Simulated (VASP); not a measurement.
Input of a VASP 6.6.1 run:

Contents of INCAR:

```
ALGO = Normal
DIPOL = 0.5 0.5 0.500
EDIFF = 1E-6
ENCUT = 520
GGA = PE
IDIPOL = 3
ISIF = 2
ISMEAR = 0
LASPH = True
LCHARG = True
LDIPOL = True
LELF = True
LREAL = False
LVACPOTAV = True
LVHAR = True
LWAVE = False
NELM = 100
PREC = Accurate
SIGMA = 0.05
```

Contents of KPOINTS:

```
k-points
0
Gamma
  7 7 1
```

File POSCAR:

```
ZrGe2S
1.0
    3.6260000000      0.0000000000      0.0000000000
    0.0000000000      3.6260000000      0.0000000000
    0.0000000000      0.0000000000     23.0190000000
Ge Zr S
4 2 2
Direct
    0.0000000000      0.0000000000      0.3258178027
    0.5000000000      0.5000000000      0.3258178027
    0.0000000000      0.0000000000      0.6741821973
    0.5000000000      0.5000000000      0.6741821973
    0.0000000000      0.5000000000      0.4219663756
    0.5000000000      0.0000000000      0.5780336244
    0.5000000000      0.0000000000      0.4574995439
    0.0000000000      0.5000000000      0.5425004561
```

Potentials or basis: VASP PAW PBE potentials, release 64 (Ge_d, Zr_sv, S).

The run is started by

```console
$ cat potpaw_PBE.64/Ge_d/POTCAR potpaw_PBE.64/Zr_sv/POTCAR potpaw_PBE.64/S/POTCAR > POTCAR
$ mpirun -np 1 vasp_std > vasp.out
```

(1) Predict the work function of the upper face.

(2) Estimate the work function of the lower face.

(3) What does it give for the largest force?

(4) What does it give for the band gap on the k mesh?

Answers

(1) 5.23 eV.

(2) 5.23 eV.

(3) 1.457 eV/Å.

(4) none (metal or under the smearing width).

Cost: the VASP run behind this needed 2.7 min of wall time on one MPI rank of Intel Xeon 6975P-C (Granite Rapids). The host was shared with other jobs.
